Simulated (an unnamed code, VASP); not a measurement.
# Al2GaP3O12 (C2): VASP beside the unnamed code, part 3 of 4

Wanted: the spread between two codes on one cell, functional and k mesh. Of the first pair: The structure shown is the end of the unnamed-code relaxation below.

VASP 6.6.1 and the unnamed code.

So far, gap on the k-mesh: step 4 (side by side) 5.46.

## (6) VASP: single point, PBEsol, start cell, pair 2

Level of this step: PBEsol; plane waves and PAW (Al, Ga_d, P, O) (VASP).

The same cell, functional and mesh now go to VASP, with its own data sets.

Contents of INCAR:

```
SYSTEM = Al8Ga3P13O48
PREC = Accurate
ENCUT = 520
EDIFF = 1E-06
NELM = 120
ISMEAR = 0
SIGMA = 0.01
LREAL = Auto
ALGO = Normal
GGA = PS
NELECT = 414
NBANDS = 264
LORBIT = 11
LWAVE = .FALSE.
LCHARG = .FALSE.
ISIF = 2
ISYM = 0
LASPH = .TRUE.
GGA_COMPAT = .FALSE.
EFERMI = MIDGAP
NCORE = 2
```

Contents of POSCAR:

```
Al8Ga3P13O48
1.0
    8.5754128112     -4.9779479945     -0.0427180058
    8.5754128112      4.9779479945     -0.0427180058
   -0.0838676572      0.0000000000     11.0343038487
Al Ga P O
8 3 13 48
Direct
    0.2640095681      0.5045506508      0.1696261391
    0.9974204107      0.2302036783      0.8363716256
    0.2671391736      0.9992902535      0.1634495809
    0.0047122086      0.7275150591      0.8310365941
    0.7712170306      0.5036778756      0.1687076043
    0.4946763884      0.2327053912      0.8300700637
    0.7680431885      0.0020006347      0.1630363607
    0.4981668445      0.7270125459      0.8330033635
    0.2351301173      0.2641105326      0.4959082730
    0.2295856150      0.7722122160      0.4995483975
    0.7378825765      0.7639435157      0.5029079398
    0.2373016004      0.2629726199      0.9962674326
    0.2720294825      0.9970336406      0.6690821588
    0.4964853315      0.2373231222      0.3336735044
    0.2330236486      0.7710037566      0.0013649297
    0.2715632610      0.5038746474      0.6654671887
    0.4936774813      0.7315287006      0.3348822377
    0.7312379713      0.2630384235      0.5005688243
    0.7293372818      0.2670357466      0.9978779875
    0.7719448090      0.9969457523      0.6689941271
    0.9920307691      0.2344386841      0.3323314619
    0.7353386221      0.7695362473      0.0021728832
    0.7663168742      0.5014002858      0.6633305054
    0.0008118488      0.7340127578      0.3347912381
    0.2054129547      0.4562187087      0.5542618428
    0.4384479365      0.3511579526      0.2343270064
    0.3538823176      0.2057992117      0.9020420876
    0.0474336224      0.2909120599      0.4393457457
    0.1437607881      0.0624742820      0.7723223021
    0.2935345331      0.1450213303      0.1068775383
    0.2050891447      0.4239570399      0.0539982954
    0.4262489194      0.3676856318      0.7164444997
    0.3621601633      0.2032264017      0.3734597346
    0.0747566819      0.2902719908      0.9517561272
    0.1372765924      0.0748932569      0.2831132363
    0.3020195980      0.1268881983      0.6266946407
    0.2125279983      0.9488645378      0.5544978149
    0.4387665025      0.8567331028      0.2357155644
    0.3496356913      0.7056114873      0.8988348691
    0.0515601953      0.7934124613      0.4400307091
    0.1428342424      0.5571634001      0.7677065649
    0.2933074111      0.6508838667      0.1037703859
    0.2094620029      0.9204174014      0.0459571534
    0.4244939701      0.8643119438      0.7192492003
    0.3679851812      0.7042317635      0.3735638447
    0.0747001335      0.7946510056      0.9528929139
    0.1267595404      0.5819055167      0.2814840701
    0.3056936181      0.6317763738      0.6275384423
    0.7070342168      0.4472599079      0.5589833512
    0.9370567617      0.3538513921      0.2281251320
    0.8511930067      0.2035116722      0.8959951635
    0.5508100848      0.2901410297      0.4392868659
    0.6480690459      0.0553814559      0.7654493766
    0.7996031216      0.1429630757      0.1010192001
    0.7066362417      0.4178104040      0.0511898282
    0.9226845985      0.3664674578      0.7119795787
    0.8627924973      0.2032982632      0.3743918355
    0.5811302012      0.2874800865      0.9527962474
    0.6325112127      0.0830982813      0.2817274613
    0.7993372996      0.1366232649      0.6308059361
    0.7051745573      0.9571110985      0.5569096712
    0.9369906534      0.8580563213      0.2348202354
    0.8487019644      0.7099761278      0.8976771671
    0.5450447675      0.7967866502      0.4461115472
    0.6429309514      0.5586518468      0.7652475713
    0.7883559083      0.6479269603      0.1026678398
    0.7099691117      0.9191828281      0.0462563954
    0.9173495945      0.8693936897      0.7197083041
    0.8712035571      0.6984669192      0.3757147029
    0.5744794816      0.7971764646      0.9495433106
    0.6344526501      0.5796451269      0.2874246422
    0.7982363715      0.6294079705      0.6299040895
```

Contents of KPOINTS:

```
Points of the shifted mesh
1
Reciprocal
 0.2500000000  0.2500000000  0.2500000000 1
```

PAW data sets: Al, Ga_d, P and O (PBE family, release 64).

Run with:

```bash
$ mpirun -np 8 vasp_std
```

Numbers of over 12 decimals in the logs are rounded to 6 here.

The log of the run:

```text
[banner, memory and clock lines left out]
running    8 mpi-ranks, on    1 nodes
[...]
[... a notice as in an earlier step ...]

 LDA part: xc-table for (Slater+PW92), standard interpolation
 POSCAR, INCAR and KPOINTS ok, starting setup
[...]
entering main loop
       N       E                     dE             d eps       ncg     rms          rms(c)
DAV:   1     0.473057735728E+04    0.47306E+04   -0.18649E+05   528   0.165E+03
DAV:   2     0.799085465322E+02   -0.46507E+04   -0.43543E+04   640   0.433E+02
DAV:   3    -0.569350012538E+03   -0.64926E+03   -0.63657E+03   640   0.187E+02
DAV:   4    -0.613075279741E+03   -0.43725E+02   -0.43430E+02   744   0.494E+01
DAV:   5    -0.614317444477E+03   -0.12422E+01   -0.12378E+01   704   0.832E+00BRMIX: very serious problems
 the old and the new charge density differ
 old charge density:   416.00000 new  414.00000
    0.823E+01
DAV:   6    -0.545537251471E+03    0.68780E+02   -0.25406E+02   808   0.475E+01    0.431E+01
DAV:   7    -0.545688277842E+03   -0.15103E+00   -0.27065E+01   664   0.118E+01    0.122E+01
DAV:   8    -0.545410824748E+03    0.27745E+00   -0.36446E+00   760   0.504E+00    0.561E+00
DAV:   9    -0.545366271053E+03    0.44554E-01   -0.15965E+00   712   0.239E+00    0.118E+01
[...]
DAV:  19    -0.545302051409E+03    0.93749E-05   -0.93727E-05   720   0.248E-02    0.136E-02
DAV:  20    -0.545302052103E+03   -0.69356E-06   -0.21671E-05   640   0.105E-02    0.157E-02
DAV:  21    -0.545302052018E+03    0.85420E-07   -0.13253E-06   384   0.315E-03
   1 F= -.54530205E+03 E0= -.54530205E+03  d E =-.108688E-13
```

From OUTCAR (step 6):

```text
  Total       -9.8426624    -25.4882397    -15.2086344      4.1747493      3.9635727      3.3290645
  in kB      -16.7401479    -43.3497447    -25.8664555      7.1003065      6.7411428      5.6619876
  external PRESSURE =     -28.6521161 kB  Pullay stress =       0.0000000 kB

 POSITION                                       TOTAL-FORCE (eV/Angst)
 -----------------------------------------------------------------------------------
      6.57650      1.19740      1.83887         0.678786     -0.215976     -1.120206
     10.45724     -3.81916      9.17634         0.192140      0.497495     -0.589384
     10.84645      3.64461      1.74945         0.266656     -0.796029      0.100042
      6.20945      3.59808      9.13863        -0.492374      0.489289      2.148304
     10.91860     -1.33180      1.80711        -1.560977      1.006003     -0.911218
      6.16798     -1.30408      9.12817         0.332733     -1.199988      1.059017
      6.58977     -3.81332      1.76610        -0.123423     -0.394059      0.177869
     10.43656      1.13918      9.13927         0.346029      0.142712      1.298470
      4.23960      0.14426      5.45068        -0.514497      0.960693      2.205622
      8.54893      2.70117      5.46937        -0.033722     -0.965934      0.189957
     12.83660      0.12973      5.48508        -0.304600      1.030806     -1.084133
      4.20650      0.12779     10.97175        -1.914629      3.708014      5.522710
     10.82663      3.60903      7.32864        -0.331417      1.293829      0.908116
      6.26473     -1.29010      3.65051        -6.705296     -2.724264     -5.126355
[...]
-----------------------------------------------------------------------------------
    total drift:                               -0.008477      0.005818      0.005590

  FREE ENERGIE OF THE ION-ELECTRON SYSTEM (eV)
  ---------------------------------------------------
  free  energy   TOTEN  =      -545.3020520175 eV

  energy  without entropy=     -545.3020520175  energy(sigma->0) =     -545.30205202

[... 1 part as in an earlier step ...]

[... 2 further parts left out ...]
[key lines of the parts left out:]
E-fermi :   1.1283
```

The run ends at a pressure of -2.87 GPa, with forces up to 8.9 eV/Å.

## (7) Side by side

What differs besides the data sets and the points named for the pairs above, as far as they apply: fixed occupations in the unnamed code, narrow Gaussian smearing in VASP. Total energies have different zeros and are not compared.

Forces on 8 of the 72 atoms, those with the largest forces and the largest differences (eV/Å; atoms numbered as in POSCAR):

| atom | unnamed code x, y, z | VASP x, y, z |
| --- | --- | --- |
| P12 | -1.978, 3.803, 5.655 | -1.915, 3.708, 5.523 |
| P14 | -6.819, -2.767, -5.220 | -6.705, -2.724, -5.126 |
| P21 | 4.262, -3.856, -3.293 | 4.184, -3.836, -3.262 |
| P23 | 2.106, -1.780, 7.004 | 2.060, -1.756, 6.894 |
| O27 | 1.548, -2.346, -3.216 | 1.512, -2.228, -3.085 |
| O49 | -5.601, -1.436, -5.315 | -5.512, -1.454, -5.199 |
| O52 | 6.080, -1.467, 6.339 | 5.976, -1.489, 6.181 |
| O57 | -4.001, 2.423, 2.949 | -3.901, 2.396, 2.919 |

The forces differ by 44 meV/Å r.m.s., which is 2.4 % of the r.m.s. force of 1.824 eV/Å (both taken over all components). The cell carries a charge of +2 e against a uniform background, so its pressure also hangs on how the neutralising background is counted, and in a defect's cell a gap may be the spacing between its levels.

## (8) the unnamed code: relaxation, PBEsol

The two programs are compared at the cell with which this relaxation starts, whose forces are those of its first step.

The structure compared here is the start of the unnamed-code relaxation; VASP solves that cell, so the two are compared at the walk's first step.

Contents of input.yaml:

```yaml
crystal:
  lattice:
    - [8.57541281, -4.97794799, -0.04271801]
    - [8.57541281, 4.97794799, -0.04271801]
    - [-0.08386766, 0.0, 11.03430385]
  atoms:
    - { symbol: Al, position: [0.26871419, 0.50057955, 0.16742231] }
    - { symbol: Al, position: [-0.00057955, 0.23128581, 0.83257769] }
    - { symbol: Ga, position: [0.23343575, 0.26656425, 0.5] }
    - { symbol: P, position: [0.23433128, 0.26566872, 0.0] }
    - { symbol: P, position: [0.26811048, 0.00218213, 0.66739529] }
    - { symbol: P, position: [0.49781787, 0.23188952, 0.33260471] }
    - { symbol: O, position: [0.20745554, 0.45134764, 0.55667821] }
    - { symbol: O, position: [0.44011915, 0.35410255, 0.2316637] }
    - { symbol: O, position: [0.35430687, 0.20588911, 0.89753616] }
    - { symbol: O, position: [0.04865236, 0.29254446, 0.44332179] }
    - { symbol: O, position: [0.14589745, 0.05988085, 0.7683363] }
    - { symbol: O, position: [0.29411089, 0.14569313, 0.10246384] }
    - { symbol: O, position: [0.20848048, 0.4215806, 0.05038338] }
    - { symbol: O, position: [0.42096151, 0.36823072, 0.71622935] }
    - { symbol: O, position: [0.3676206, 0.19960703, 0.37217115] }
    - { symbol: O, position: [0.0784194, 0.29151952, 0.94961662] }
    - { symbol: O, position: [0.13176928, 0.07903849, 0.28377065] }
    - { symbol: O, position: [0.30039297, 0.1323794, 0.62782885] }
    - { symbol: Al, position: [0.26871419, 1.00057955, 0.16742231] }
    - { symbol: Al, position: [-0.00057955, 0.73128581, 0.83257769] }
    - { symbol: Ga, position: [0.23343575, 0.76656425, 0.5] }
    - { symbol: P, position: [0.23433128, 0.76566872, 0.0] }
    - { symbol: P, position: [0.26811048, 0.50218213, 0.66739529] }
    - { symbol: P, position: [0.49781787, 0.73188952, 0.33260471] }
    - { symbol: O, position: [0.20745554, 0.95134764, 0.55667821] }
    - { symbol: O, position: [0.44011915, 0.85410255, 0.2316637] }
    - { symbol: O, position: [0.35430687, 0.70588911, 0.89753616] }
    - { symbol: O, position: [0.04865236, 0.79254446, 0.44332179] }
    - { symbol: O, position: [0.14589745, 0.55988085, 0.7683363] }
    - { symbol: O, position: [0.29411089, 0.64569313, 0.10246384] }
    - { symbol: O, position: [0.20848048, 0.9215806, 0.05038338] }
    - { symbol: O, position: [0.42096151, 0.86823072, 0.71622935] }
    - { symbol: O, position: [0.3676206, 0.69960703, 0.37217115] }
    - { symbol: O, position: [0.0784194, 0.79151952, 0.94961662] }
    - { symbol: O, position: [0.13176928, 0.57903849, 0.28377065] }
    - { symbol: O, position: [0.30039297, 0.6323794, 0.62782885] }
    - { symbol: Al, position: [0.76871419, 0.50057955, 0.16742231] }
    - { symbol: Al, position: [0.49942045, 0.23128581, 0.83257769] }
    - { symbol: P, position: [0.73343575, 0.26656425, 0.5] }
    - { symbol: P, position: [0.73433128, 0.26566872, 0.0] }
    - { symbol: P, position: [0.76811048, 0.00218213, 0.66739529] }
    - { symbol: P, position: [0.99781787, 0.23188952, 0.33260471] }
    - { symbol: O, position: [0.70745554, 0.45134764, 0.55667821] }
    - { symbol: O, position: [0.94011915, 0.35410255, 0.2316637] }
    - { symbol: O, position: [0.85430687, 0.20588911, 0.89753616] }
    - { symbol: O, position: [0.54865236, 0.29254446, 0.44332179] }
    - { symbol: O, position: [0.64589745, 0.05988085, 0.7683363] }
    - { symbol: O, position: [0.79411089, 0.14569313, 0.10246384] }
    - { symbol: O, position: [0.70848048, 0.4215806, 0.05038338] }
    - { symbol: O, position: [0.92096151, 0.36823072, 0.71622935] }
    - { symbol: O, position: [0.8676206, 0.19960703, 0.37217115] }
    - { symbol: O, position: [0.5784194, 0.29151952, 0.94961662] }
    - { symbol: O, position: [0.63176928, 0.07903849, 0.28377065] }
    - { symbol: O, position: [0.80039297, 0.1323794, 0.62782885] }
    - { symbol: Al, position: [0.76871419, 1.00057955, 0.16742231] }
    - { symbol: Al, position: [0.49942045, 0.73128581, 0.83257769] }
    - { symbol: Ga, position: [0.73343575, 0.76656425, 0.5] }
    - { symbol: P, position: [0.73433128, 0.76566872, 0.0] }
    - { symbol: P, position: [0.76811048, 0.50218213, 0.66739529] }
    - { symbol: P, position: [0.99781787, 0.73188952, 0.33260471] }
    - { symbol: O, position: [0.70745554, 0.95134764, 0.55667821] }
    - { symbol: O, position: [0.94011915, 0.85410255, 0.2316637] }
    - { symbol: O, position: [0.85430687, 0.70588911, 0.89753616] }
    - { symbol: O, position: [0.54865236, 0.79254446, 0.44332179] }
    - { symbol: O, position: [0.64589745, 0.55988085, 0.7683363] }
    - { symbol: O, position: [0.79411089, 0.64569313, 0.10246384] }
    - { symbol: O, position: [0.70848048, 0.9215806, 0.05038338] }
    - { symbol: O, position: [0.92096151, 0.86823072, 0.71622935] }
    - { symbol: O, position: [0.8676206, 0.69960703, 0.37217115] }
    - { symbol: O, position: [0.5784194, 0.79151952, 0.94961662] }
    - { symbol: O, position: [0.63176928, 0.57903849, 0.28377065] }
    - { symbol: O, position: [0.80039297, 0.6323794, 0.62782885] }
  host:
    repeats: [2, 2, 1]
    atoms:
      - { symbol: Al, position: [0.53742837, 1.00115911, 0.16742231] }
      - { symbol: Al, position: [-0.00115911, 0.46257163, 0.83257769] }
      # ... 16 more atoms of the perfect host
basis:
  ecutwfc: 420
  xc_grid: 2
hamiltonian:
  xc: pbesol
kpoints:
  mp_grid: { grid: [1, 1, 1], shift: [0.25, 0.25, 0.25] }
scf:
  occupations: { method: fixed }
  max_iter: 100
output:
  forces: true
  charged_corrections:
    epsilon: [2.54, 2.5, 2.55]
    static_epsilon: [5.26, 4.93, 5.05]
    defect_position: [0.733436, 0.266564, 0.5]
relax:
  f_tol: 0.02
  max_steps: 80
  random_displacement: { amplitude: 0.05, seed: 8945 }
checkpoint:
  write: "../q0.relax.run"
  compress: false
  write_wavefunctions: true
  write_every: 100000
```

Run with:

```bash
$ dft run input.yaml --threads 4 --pin off --max-ram 7536MiB --backend cpu --events-out ev --progress --plain --runs-dir out
```

The log of the run:

```text
[...]
Crystal: 72 atoms, lattice volume = 942.028 Å³
Basis set: ecut = 420 eV, 18429 PW (Γ), exchange–correlation on 144×144×150 points (8 copies of the dense FFT grid, shifted against one another)
Bands: 280, of which v1, the nominal top of the filled ones, is band 208 counted from 1 (207 counted from 0)
Symmetry: 1 space group operations
k-points: 1
[...]
SCF iter   1: F=—  HF=-52018.299173 eV  |F-HF|=—  |Δ(HF+E_count)|=         —  Δρ=1.20e-2  dr2=1.27e0  ethr=1.77e-3  ⟨swp⟩=6.0  Hψ=1110  notcnv=0  defer=70
[...]
- { symbol: Al, position: [0.773463, 0.992028, 0.161925] }
    - { symbol: Al, position: [0.500965, 0.721006, 0.824393] }
    - { symbol: Ga, position: [0.734027, 0.762215, 0.498646] }
    - { symbol: P, position: [0.730724, 0.766814, -0.00770894] }
    - { symbol: P, position: [0.772524, 0.477743, 0.660056] }
    - { symbol: P, position: [1.000630, 0.730928, 0.332541] }
[...]
- { symbol: O, position: [0.869213, 0.700510, 0.371768] }
    - { symbol: O, position: [0.578904, 0.784304, 0.940199] }
    - { symbol: O, position: [0.628851, 0.592572, 0.276327] }
    - { symbol: O, position: [0.802400, 0.601829, 0.605879] }
```

Run time: 3 min. Hardware: 4 threads of Arm Neoverse V2, shared host; peak memory 1.8 GiB.

(Continued in part 4 of 4.)

[Lines on the potential files, build, host, timing and source positions are cut from VASP's logs without a mark.]

[Logs are printed without paths, hosts, clocks, repeated set-up lines and the standing remarks that a program may print on its own settings, such as how far it seeks lower states.]

[Hosts, paths, dates, database ids (printed as entryN), source tags and the programs' standing remarks are cut or masked in the printed files.]

[VASP runs that did not converge can be left out without a line of their own.]
